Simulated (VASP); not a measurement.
**KP2Ru2: equation of state with PBE+D4**

KP2Ru2:

```
Ru K P
1.0
    -2.01154    2.01154    6.24678
     2.01154   -2.01154    6.24678
     2.01154    2.01154   -6.24678
Ru K P
2 1 2
Direct
  0.25000 0.75000 0.50000
  0.75000 0.25000 0.50000
  0.00000 0.00000 0.00000
  0.66128 0.66128 0.00000
  0.33872 0.33872 0.00000
```

The cell is a database's computed one.

```json
{"Program": "VASP 6.6.1", "Task": "equation of state", "Functional": "PBE", "Dispersion": "D4", "Potentials or basis": "VASP PAW PBE potentials, release 64 (Ru_pv, K_sv, P)", "Cutoff": "520 eV", "k mesh": "9 × 9 × 9", "Occupations": "gaussian, width 0.1 eV", "Spin": "no spin polarisation", "Further INCAR settings": "PREC = Normal; ALGO = Fast; EDIFF = 1.00e-06; NBANDS = 36"}
```

```
Equilibrium volume                        : 20.26 Å³/atom
Bulk modulus at fixed shape and positions : 118 GPa
Pressure derivative of the bulk modulus   : 4.7
```

Energy against volume, from the lowest point:
```tsv
volume (Å³/atom)	energy (meV/atom)
19.008	31.78
19.412	13.94
19.817	3.61
20.221	0.00
20.625	2.37
21.030	10.09
21.434	22.59
```

Wall time 19 min on 1 thread of Intel(R) Xeon(R) 6975P-C (Granite Rapids) (shared host), peak memory 0.42 GiB.

Caveat: the cell was scaled at fixed shape and fractional positions, which overstates the stiffness of a crystal with free parameters, most of all of layers and chains.
